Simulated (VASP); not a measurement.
# TaS2 with PBEsol: from relaxation to properties, part 2 of 7

What structure and properties does PBEsol give TaS2, and how near are they to the measured ones? The start is a cell from a database of measured crystal structures.

VASP 6.6.1, plane waves and PAW; the level of theory is named at each step.

Still holding for the runs below: The k-mesh is coarse for a metal.

So far. Step 2 (Relaxing cell and atoms (PBEsol)): It ends with a largest force of 0.001 eV/Å and a pressure of -0.03 GPa. The volume lies +0.2 % from that of the database's start. The relaxed cell has a = 3.296, c = 12.255 Å (conventional setting).

**3. Single point with fields (PBEsol)**

Level of this step: PBEsol; plane waves and PAW (Ta_pv, S) (VASP).

A single point on the relaxed cell gives a clean self-consistent state, with density, ELF and potential written out.

INCAR

```
SYSTEM = TaS2
PREC = Accurate
ENCUT = 400
EDIFF = 1E-06
NELM = 100
ISMEAR = 0
SIGMA = 0.05
LREAL = .FALSE.
ALGO = Normal
GGA = PS
NBANDS = 29
LASPH = .TRUE.
LORBIT = 11
LWAVE = .FALSE.
LCHARG = .TRUE.
ISIF = 2
LELF = .TRUE.
LVHAR = .TRUE.
```

POSCAR

```
TaS2
1.0
    3.2957885858      0.0000000000      0.0000000000
   -1.6478942929      2.8542366408      0.0000000000
    0.0000000000      0.0000000000     12.2546584145
Ta S
2 4
Direct
    0.0000000000      0.0000000000      0.2500000000
    0.0000000000      0.0000000000      0.7500000000
    0.3333333333      0.6666666667      0.1228084195
    0.6666666667      0.3333333333      0.6228084195
    0.3333333333      0.6666666667      0.3771915805
    0.6666666667      0.3333333333      0.8771915805
```

KPOINTS

```
Automatic mesh
0
Gamma
7 7 2
0 0 0
```

Potentials, in the order of the species: Ta_pv and S (PBE family, release 64).

Started as:

```sh
$ mpirun -np 4 vasp_std
```

Output:

```text
[banner, memory and clock lines left out]
running    4 mpi-ranks, on    1 nodes
 distrk:  each k-point on    4 cores,    1 groups
 distr:  one band on    1 cores,    4 groups

 POSCAR found type information on POSCAR TaS
 POSCAR found :  2 types and       6 ions
 [... a notice as in an earlier step ...]

 LDA part: xc-table for (Slater+PW92), standard interpolation
|                                                                             |
|           W    W    AA    RRRRR   N    N  II  N    N   GGGG   !!!           |
|           W    W   A  A   R    R  NN   N  II  NN   N  G    G  !!!           |
|           W    W  A    A  R    R  N N  N  II  N N  N  G       !!!           |
|           W WW W  AAAAAA  RRRRR   N  N N  II  N  N N  G  GGG   !            |
|           WW  WW  A    A  R   R   N   NN  II  N   NN  G    G                |
|           W    W  A    A  R    R  N    N  II  N    N   GGGG   !!!           |
|                                                                             |
|     The number of bands has been changed from the values supplied in        |
|     The orbitals not found in the WAVECAR file will be initialized with     |
|     random numbers, which is usually adequate. For correlated               |
|     calculations, however, you should redo the groundstate calculation.     |
|     I found NBANDS = 29. Now, NBANDS = 32.                                  |
|                                                                             |

 POSCAR, INCAR and KPOINTS ok, starting setup
 FFT: planning ... GRIDC
 FFT: planning ... GRID_SOFT
 FFT: planning ... GRID
 WAVECAR not read
 entering main loop
       N       E                     dE             d eps       ncg     rms          rms(c)
DAV:   1     0.298008433926E+03    0.29801E+03   -0.20601E+04  1072   0.111E+03
DAV:   2    -0.356213544561E+02   -0.33363E+03   -0.32194E+03  1272   0.300E+02
DAV:   3    -0.517584761993E+02   -0.16137E+02   -0.15917E+02  1288   0.639E+01
DAV:   4    -0.520922259677E+02   -0.33375E+00   -0.33210E+00  1312   0.975E+00
DAV:   5    -0.521010027202E+02   -0.87768E-02   -0.87676E-02  1256   0.146E+00    0.286E+01
DAV:   6    -0.495694213194E+02    0.25316E+01   -0.66648E+00  1184   0.153E+01    0.146E+01
DAV:   7    -0.493381965706E+02    0.23122E+00   -0.17378E+00  1184   0.615E+00    0.436E+00
DAV:   8    -0.492982140505E+02    0.39983E-01   -0.25116E-01  1248   0.291E+00    0.147E+00
DAV:   9    -0.492945337169E+02    0.36803E-02   -0.19006E-02  1248   0.702E-01    0.848E-01
DAV:  10    -0.492923477470E+02    0.21860E-02   -0.20329E-02  1216   0.747E-01    0.198E-01
DAV:  11    -0.492921265319E+02    0.22122E-03   -0.29929E-03  1168   0.279E-01    0.827E-02
DAV:  12    -0.492921404259E+02   -0.13894E-04   -0.82830E-05  1232   0.618E-02    0.296E-02
DAV:  13    -0.492921578289E+02   -0.17403E-04   -0.20813E-05  1192   0.262E-02    0.212E-02
DAV:  14    -0.492921579468E+02   -0.11789E-06   -0.42947E-06  1104   0.125E-02
   1 F= -.49292158E+02 E0= -.49289987E+02  d E =-.434235E-02
```

It took 24 s on 4 MPI ranks of Intel Xeon Platinum 8488C (Sapphire Rapids), shared host; peak memory 0.54 GiB; 93 s of CPU time.

Parts of OUTCAR (step 3):

```text
  LATTYP: Found a hexagonal cell.
 ALAT       =     3.2957885858
 C/A-ratio  =     3.7182780677

 Found     16 irreducible k-points:

   k-points           NKPTS =     16   k-points in BZ     NKDIM =     16   number of bands    NBANDS=     32

   ENCUT  =  400.0 eV  29.40 Ry    5.42 a.u.   5.37  5.37 19.98*2*pi/ulx,y,z

   NELECT =      46.0000    total number of electrons

 E-fermi :   4.6086

 k-point     1 :       0.0000    0.0000    0.0000
  band No.  band energies     occupation
    ...
     18       3.3652      2.00000
     19       3.3652      2.00000
     20       3.3950      2.00000
     21       3.3950      2.00000
     22       4.3142      2.00000
     23       5.1846      0.00000
     24       6.2764      0.00000
     25       7.8882      0.00000
     26       7.8882      0.00000
     27       8.0257      0.00000
    ...

 k-point     2 :       0.1429    0.0000    0.0000
  band No.  band energies     occupation
    ...
     18       2.5614      2.00000
     19       2.9061      2.00000
     20       2.9835      2.00000
     21       3.2432      2.00000
     22       4.3067      2.00000
     23       5.0459      0.00000
     24       5.5613      0.00000
     25       7.4915      0.00000
     26       7.8060      0.00000
     27       7.9096      0.00000
    ...

  Total       -0.0159556     -0.0159556     -0.0336378      0.0000000     -0.0000000      0.0000000
  in kB       -0.2217546     -0.2217546     -0.4675064      0.0000000     -0.0000000      0.0000000
  external PRESSURE =      -0.3036719 kB  Pullay stress =       0.0000000 kB

  energy-cutoff  :      400.00
  volume of cell :      115.28
      direct lattice vectors                 reciprocal lattice vectors
     3.295788586  0.000000000  0.000000000     0.303417520  0.175178187  0.000000000
    -1.647894293  2.854236641  0.000000000     0.000000000  0.350356374  0.000000000
     0.000000000  0.000000000 12.254658414     0.000000000  0.000000000  0.081601622

 POSITION                                       TOTAL-FORCE (eV/Angst)
 -----------------------------------------------------------------------------------
      0.00000      0.00000      3.06366        -0.000000     -0.000000      0.000000
      0.00000      0.00000      9.19099         0.000000     -0.000000      0.000000
     -0.00000      1.90282      1.50498        -0.000000     -0.000000      0.000849
      1.64789      0.95141      7.63230         0.000000      0.000000      0.000849
     -0.00000      1.90282      4.62235        -0.000000     -0.000000     -0.000849
      1.64789      0.95141     10.74968         0.000000     -0.000000     -0.000849
 -----------------------------------------------------------------------------------
    total drift:                               -0.000000     -0.000000      0.000000

  FREE ENERGIE OF THE ION-ELECTRON SYSTEM (eV)
  ---------------------------------------------------
  free  energy   TOTEN  =       -49.2921579468 eV

  energy  without entropy=      -49.2878155954  energy(sigma->0) =      -49.28998677

[... 4 parts as in an earlier step ...]

[... 7 further parts left out ...]
```

Numbers from this step:

* SCF cycles: 14
* bands: 32
* pressure: -0.03037 GPa

Valence electrons inside each PAW sphere by angular momentum. Sphere charges, by row:

```csv
atom,s (e),p (e),d (e),tot (e)
Ta1,0.302,6.223,2.337,8.862
Ta2,0.302,6.223,2.337,8.862
S3,1.347,2.364,0,3.711
S4,1.347,2.364,0,3.711
S5,1.347,2.364,0,3.711
S6,1.347,2.364,0,3.711
```

Valence density in the ac plane at fractional y = 0.000, with atoms of Ta within 0.2 Å of it. It is the smooth field of the valence electrons, not physical close to the nuclei.

Ten even steps from '0' (0.0 e/Å³) to '9' (4.1 e/Å³), each cell a mean:
```
00000000000000000
00000000000000000
00000001111000000
00000001111000000
44321000000001234
99852100000012589
88642100000012468
22110000000000112
00000001111000000
00000000000000000
00000000000000000
00000000000000000
00000000000000000
00000000000000000
00000001111000000
00000001111000000
44321000000001234
99852100000012589
88642100000012468
22110000000000112
00000001111000000
00000000000000000
00000000000000000
00000000000000000
```
Columns run along a (3.3 Å), rows up along c (12.3 Å). Atoms in or near the plane, at fractional coordinates: Ta at (0.00, 0.25), Ta at (0.00, 0.75).

ELF in the ac plane at fractional y = 0.000, with atoms of Ta within 0.2 Å of it. It is the smooth field of the valence electrons, not physical close to the nuclei.

Ten even steps from '_' (0.01) to '@' (0.77), each cell a mean:
```
__________..::--------::..________
____..::==**##%%@@@@%%##**==::..__
....::==**%%@@@@@@@@@@@@%%**==::..
..::::--++##%%@@@@@@@@%%##++--::::
========----==**####**==----======
____::==++--::::====::::--++==::__
....--++==--::--====--::--==++--..
----------==**%%%%%%%%**==--------
....::--**%%@@@@@@@@@@@@%%**--::..
....::--++##@@@@@@@@@@@@##++--::..
______..::==**########**==::..____
______________........____________
__________..::--------::..________
____..::==**##%%@@@@%%##**==::..__
....::==**%%@@@@@@@@@@@@%%**==::..
..::::--++##%%@@@@@@@@%%##++--::::
========----==**####**==----======
____::==++--::::====::::--++==::__
....--++==--::--====--::--==++--..
----------==**%%%%%%%%**==--------
....::--**%%@@@@@@@@@@@@%%**--::..
....::--++##@@@@@@@@@@@@##++--::..
______..::==**########**==::..____
______________........____________
```
Columns run along a (3.3 Å), rows up along c (12.3 Å). Atoms in or near the plane, at fractional coordinates: Ta at (0.00, 0.25), Ta at (0.00, 0.75).

Electrostatic potential energy in the ac plane at fractional y = 0.000, with atoms of Ta within 0.2 Å of it. With pseudopotentials it is smooth inside the atoms' cores, unlike the true potential.

Values in eV, 24 rows by 14 columns, each cell a mean:
```
  6   5   5   5   5   5   4   4   4   5   5   5   5   5
  5   5   5   4   3   2   1   0   1   2   3   4   5   5
  3   3   3   2   1  -2  -3  -4  -3  -1   1   2   3   3
 -6  -5  -4  -2  -1  -2  -2  -3  -2  -2  -1  -2  -4  -6
-18 -17 -14 -11  -6  -2   0   0   0  -3  -7 -12 -15 -17
-22 -22 -20 -16 -12  -5  -1   0  -1  -7 -13 -17 -21 -22
-22 -21 -19 -15 -10  -4  -1   0  -1  -5 -11 -16 -19 -21
-14 -13 -11  -7  -4  -1  -1  -1  -1  -2  -4  -8 -11 -13
 -2  -1   0   0   0  -2  -3  -4  -3  -2   0   0   0  -1
  4   4   4   3   2  -1  -2  -3  -2   0   2   3   4   4
  5   5   5   5   4   3   3   2   3   3   4   5   5   5
  6   6   6   5   5   5   5   5   5   5   5   5   6   6
  6   5   5   5   5   5   4   4   4   5   5   5   5   5
  5   5   5   4   3   2   1   0   1   2   3   4   5   5
  3   3   3   2   1  -2  -3  -4  -3  -1   1   2   3   3
 -6  -5  -4  -2  -1  -2  -2  -3  -2  -1  -1  -2  -4  -6
-18 -17 -14 -11  -6  -2   0   0   0  -3  -7 -12 -15 -17
-22 -22 -20 -16 -12  -5  -1   0  -1  -7 -13 -17 -21 -22
-22 -21 -19 -15 -10  -4  -1   0  -1  -5 -11 -16 -19 -21
-14 -13 -11  -8  -4  -1  -1  -1  -1  -2  -4  -8 -11 -13
 -2  -1   0   0   0  -2  -3  -4  -3  -2   0   0   0  -1
  4   4   4   3   2  -1  -2  -3  -2   0   2   3   4   4
  5   5   5   5   4   3   3   2   3   3   4   5   5   5
  6   6   6   5   5   5   5   5   5   5   5   5   6   6
```
Columns run along a (3.3 Å; values clipped at the 3rd and 97th percentile), rows up along c (12.3 Å). Atoms in or near the plane, at fractional coordinates: Ta at (0.00, 0.25), Ta at (0.00, 0.75).

In this run the pressure is -0.03 GPa, small enough to go on.

**4. Bands along the symmetry lines (PBEsol)**

Levels along the symmetry lines show where the bands peak and cross; KPOINTS_OPT computes them in the converged potential.

INCAR

```
SYSTEM = TaS2
PREC = Accurate
ENCUT = 400
EDIFF = 1E-06
NELM = 100
ISMEAR = 0
SIGMA = 0.05
LREAL = .FALSE.
ALGO = Normal
GGA = PS
NBANDS = 39
LASPH = .TRUE.
LORBIT = 11
LWAVE = .FALSE.
LCHARG = .FALSE.
KPAR = 4
```

POSCAR is that of step 3.

KPOINTS is that of step 3.

KPOINTS_OPT

```
Line mode
16
Line-mode
Reciprocal
  0.00000000   0.00000000   0.00000000 GAMMA
  0.50000000   0.00000000   0.00000000 M

  0.50000000   0.00000000   0.00000000 M
  0.33333333   0.33333333   0.00000000 K

  0.33333333   0.33333333   0.00000000 K
  0.00000000   0.00000000   0.00000000 GAMMA

  0.00000000   0.00000000   0.00000000 GAMMA
  0.00000000   0.00000000   0.50000000 A

  0.00000000   0.00000000   0.50000000 A
  0.50000000   0.00000000   0.50000000 L

  0.50000000   0.00000000   0.50000000 L
  0.33333333   0.33333333   0.50000000 H

  0.33333333   0.33333333   0.50000000 H
  0.00000000   0.00000000   0.50000000 A

  0.50000000   0.00000000   0.50000000 L
  0.50000000   0.00000000   0.00000000 M

  0.33333333   0.33333333   0.00000000 K
  0.33333333   0.33333333   0.50000000 H
```

Started as:

```sh
$ mpirun -np 4 vasp_std
```

Output:

```text
[banner, memory and clock lines left out]
running    4 mpi-ranks, on    1 nodes
 distrk:  each k-point on    1 cores,    4 groups
 distr:  one band on    1 cores,    1 groups

 POSCAR found type information on POSCAR TaS
 POSCAR found :  2 types and       6 ions
 [... a notice as in an earlier step ...]

 LDA part: xc-table for (Slater+PW92), standard interpolation
 POSCAR, INCAR and KPOINTS ok, starting setup
 FFT: planning ... GRIDC
 FFT: planning ... GRID_SOFT
 FFT: planning ... GRID
 WAVECAR not read
 entering main loop
       N       E                     dE             d eps       ncg     rms          rms(c)
DAV:   1     0.295756557750E+03    0.29576E+03   -0.19628E+04  1328   0.902E+02
DAV:   2    -0.350049623123E+02   -0.33076E+03   -0.31488E+03  1488   0.264E+02
DAV:   3    -0.518355668827E+02   -0.16831E+02   -0.16594E+02  1569   0.582E+01
DAV:   4    -0.520959941919E+02   -0.26043E+00   -0.26011E+00  1529   0.796E+00
DAV:   5    -0.521011078707E+02   -0.51137E-02   -0.51132E-02  1578   0.111E+00    0.286E+01
DAV:   6    -0.495675145049E+02    0.25336E+01   -0.46062E+00  1450   0.125E+01    0.141E+01
DAV:   7    -0.493391102008E+02    0.22840E+00   -0.12051E+00  1427   0.515E+00    0.448E+00
DAV:   8    -0.492992904527E+02    0.39820E-01   -0.24184E-01  1545   0.253E+00    0.165E+00
DAV:   9    -0.492950755695E+02    0.42149E-02   -0.17689E-02  1462   0.611E-01    0.104E+00
DAV:  10    -0.492923816380E+02    0.26939E-02   -0.20219E-02  1545   0.668E-01    0.201E-01
DAV:  11    -0.492921281705E+02    0.25347E-03   -0.37996E-03  1432   0.268E-01    0.853E-02
DAV:  12    -0.492921409104E+02   -0.12740E-04   -0.87097E-05  1472   0.521E-02    0.298E-02
DAV:  13    -0.492921570277E+02   -0.16117E-04   -0.19149E-05  1500   0.218E-02    0.292E-02
DAV:  14    -0.492921579645E+02   -0.93677E-06   -0.48642E-06  1553   0.128E-02
   1 F= -.49292158E+02 E0= -.49289987E+02  d E =-.434184E-02
 Start KPOINTS_OPT (optional k-point list driver)
k-point batch [1-16\144]
       N       E                     dE             ncg
DAV:   1    -0.231910388214E+03   -0.11065E+05     1296
DAV:   2    -0.565634183743E+04   -0.54244E+04     1511
DAV:   3    -0.593662632794E+04   -0.28028E+03     1570
DAV:   4    -0.594132559078E+04   -0.46993E+01     1475
DAV:   5    -0.594142580048E+04   -0.10021E+00     1578
DAV:   6    -0.594142934295E+04   -0.35425E-02     1505
DAV:   7    -0.594142948134E+04   -0.13839E-03     1594
DAV:   8    -0.594142948751E+04   -0.61638E-05     1329
DAV:   9    -0.594142948780E+04   -0.29098E-06      953
[...]
k-point batch [129-144\144]
       N       E                     dE             ncg
DAV:   1    -0.818833914637E+03   -0.27056E+05     1320
DAV:   2    -0.588304335855E+04   -0.50642E+04     1456
DAV:   3    -0.612356329208E+04   -0.24052E+03     1584
DAV:   4    -0.612705790023E+04   -0.34946E+01     1529
DAV:   5    -0.612712889349E+04   -0.70993E-01     1600
DAV:   6    -0.612713120527E+04   -0.23118E-02     1544
DAV:   7    -0.612713129543E+04   -0.90158E-04     1664
DAV:   8    -0.612713129880E+04   -0.33714E-05     1368
DAV:   9    -0.612713129902E+04   -0.21639E-06     1016
```

Elapsed: 1.7 min, on 4 MPI ranks; peak memory 0.99 GiB.

OUTCAR, selected parts (step 4):

```text
 Found     16 irreducible k-points:

   k-points           NKPTS =     16   k-points in BZ     NKDIM =     16   number of bands    NBANDS=     39

   NELECT =      46.0000    total number of electrons

 E-fermi :   4.6087

 k-point     1 :       0.0000    0.0000    0.0000
  band No.  band energies     occupation
    ...
     18       3.3652      2.00000
     19       3.3652      2.00000
     20       3.3949      2.00000
     21       3.3949      2.00000
     22       4.3142      2.00000
     23       5.1846      0.00000
     24       6.2765      0.00000
     25       7.8882      0.00000
     26       7.8882      0.00000
     27       8.0257      0.00000
    ...

 k-point     2 :       0.1429    0.0000    0.0000
  band No.  band energies     occupation
    ...
     18       2.5614      2.00000
     19       2.9060      2.00000
     20       2.9835      2.00000
     21       3.2432      2.00000
     22       4.3067      2.00000
     23       5.0460      0.00000
     24       5.5614      0.00000
     25       7.4915      0.00000
     26       7.8060      0.00000
     27       7.9097      0.00000
    ...

  Total       -0.0149416     -0.0149416     -0.0336015      0.0000000     -0.0000000      0.0000000
  in kB       -0.2076616     -0.2076616     -0.4670018      0.0000000     -0.0000000      0.0000000
  external PRESSURE =      -0.2941083 kB  Pullay stress =       0.0000000 kB

 POSITION                                       TOTAL-FORCE (eV/Angst)
 -----------------------------------------------------------------------------------
      0.00000      0.00000      3.06366        -0.000000      0.000000      0.000000
      0.00000      0.00000      9.19099         0.000000     -0.000000     -0.000000
     -0.00000      1.90282      1.50498         0.000000      0.000000      0.000720
      1.64789      0.95141      7.63230        -0.000000      0.000000      0.000720
     -0.00000      1.90282      4.62235        -0.000000     -0.000000     -0.000720
      1.64789      0.95141     10.74968         0.000000     -0.000000     -0.000720
 -----------------------------------------------------------------------------------
    total drift:                               -0.000000     -0.000000      0.000000

  FREE ENERGIE OF THE ION-ELECTRON SYSTEM (eV)
  ---------------------------------------------------
  free  energy   TOTEN  =       -49.2921579645 eV

  energy  without entropy=      -49.2878161257  energy(sigma->0) =      -49.28998705

[... 9 parts as in an earlier step ...]

[... 5 further parts left out ...]
```

Spin-orbit coupling is off here; with elements this heavy it splits and shifts levels by tenths of an eV or more.

This step gave:

* bands: 39
* pressure: -0.02941 GPa

Electronic bands along the path, in eV, zero at the Fermi level; # counts the bands kept:

```csv
point,#9,#10,#11,#12,#13,#14,#15,#16
Γ,-1.24,-1.21,-1.21,-0.29,0.58,1.67,3.28,3.28
0.53 of the way,-1.83,-1.72,-1.60,-0.64,-0.25,0.04,2.78,3.13
M,-2.21,-1.29,-1.06,-0.98,-0.45,-0.12,3.78,3.83
0.47 of the way,-2.55,-2.19,-2.04,-1.22,0.05,0.31,3.35,3.41
K,-3.03,-2.51,-1.86,-1.86,0.74,0.74,2.48,2.51
0.53 of the way,-1.98,-1.88,-1.34,-0.55,-0.01,-0.01,2.56,3.06
Γ,-1.24,-1.21,-1.21,-0.29,0.58,1.67,3.28,3.28
0.47 of the way,-1.24,-1.22,-1.22,-0.73,0.90,1.60,3.29,3.29
A,-1.23,-1.23,-1.23,-1.23,1.34,1.34,3.32,3.32
0.47 of the way,-1.79,-1.79,-1.22,-1.22,0.17,0.17,3.09,3.09
L,-1.67,-1.67,-1.17,-1.17,-0.21,-0.21,3.80,3.80
0.47 of the way,-2.38,-2.38,-1.65,-1.65,0.22,0.22,3.38,3.38
H,-2.76,-2.76,-1.83,-1.83,0.76,0.76,2.50,2.50
0.47 of the way,-2.04,-2.04,-1.06,-1.06,-0.11,-0.11,2.93,2.93
A,-1.23,-1.23,-1.23,-1.23,1.34,1.34,3.32,3.32
jump to L,-1.67,-1.67,-1.17,-1.17,-0.21,-0.21,3.80,3.80
0.53 of the way,-2.07,-1.26,-1.20,-1.09,-0.35,-0.14,3.78,3.82
M,-2.21,-1.29,-1.06,-0.98,-0.45,-0.12,3.78,3.83
jump to K,-3.03,-2.51,-1.86,-1.86,0.74,0.74,2.48,2.51
0.53 of the way,-2.94,-2.59,-1.84,-1.84,0.75,0.75,2.49,2.51
H,-2.76,-2.76,-1.83,-1.83,0.76,0.76,2.50,2.50
```

Of the projections kept (Ta, S), the largest for each band there; the rest of the weight can lie on other orbitals:

```csv
point,#9,#10,#11,#12,#13,#14,#15,#16
Γ,S 0.58,S 0.57,S 0.57,S 0.95,Ta 0.85,Ta 0.72,Ta 0.66,Ta 0.66
M,S 0.78,S 0.88,S 0.86,S 0.82,Ta 0.79,Ta 0.69,Ta 0.99,Ta 0.98
K,S 0.87,S 0.87,S 0.72,S 0.72,Ta 0.80,Ta 0.80,Ta 0.96,Ta 0.97
Γ,S 0.58,S 0.57,S 0.57,S 0.95,Ta 0.85,Ta 0.72,Ta 0.66,Ta 0.66
A,S 0.58,S 0.58,S 0.58,S 0.58,Ta 0.69,Ta 0.69,Ta 0.61,Ta 0.61
L,S 0.76,S 0.76,S 0.87,S 0.87,Ta 0.68,Ta 0.68,Ta 0.98,Ta 0.98
```

There is no gap at this level.

(Part 2 of 7 ends here.)

[Lines on the potential files, build, host, timing and source positions are cut from VASP's logs without a mark.]

[Logs are printed without paths, hosts, clocks, repeated set-up lines and the standing remarks that a program may print on its own settings, such as how far it seeks lower states.]

[Hosts, paths, dates, database ids (printed as entryN), source tags and the programs' standing remarks are cut or masked in the printed files.]

[A measured line is paired with the nearest computed mode of its activity, which favours agreement.]

[In band tables of VASP the shares of atoms and orbitals are scaled to a sum of 1 inside the atoms' spheres.]
